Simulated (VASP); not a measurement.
Energy against volume of HgS (zinc blende). Computed with PBEsol GGA, VASP's PBE PAW potentials (set 64) (plane waves; VASP).

```tsv
V (Å³/atom)	E (eV/atom)
23.987	-2.61916
24.752	-2.63433
25.518	-2.63915
26.283	-2.63530
27.049	-2.62423
```

**Question.** Fit a third-order Birch-Murnaghan equation of state.

**Answer.** 
* **volume per atom**: 25.54 Å³/atom
* **bulk modulus**: 600 kbar
* **pressure derivative of the bulk modulus**: 4.98
* **lattice constant a**: 5.890 Å

Measured: a 5.841 Å at 295 K (computed value off by +0.8 %), as given by Cardona et al., (2009), arXiv:0908.2634. The calculation is for a static lattice, while the measured a holds thermal and zero-point effects, which are part of the difference.

The compound is HgS in the zinc blende structure, metacinnabar; cinnabar is the stable form. It was relaxed first.
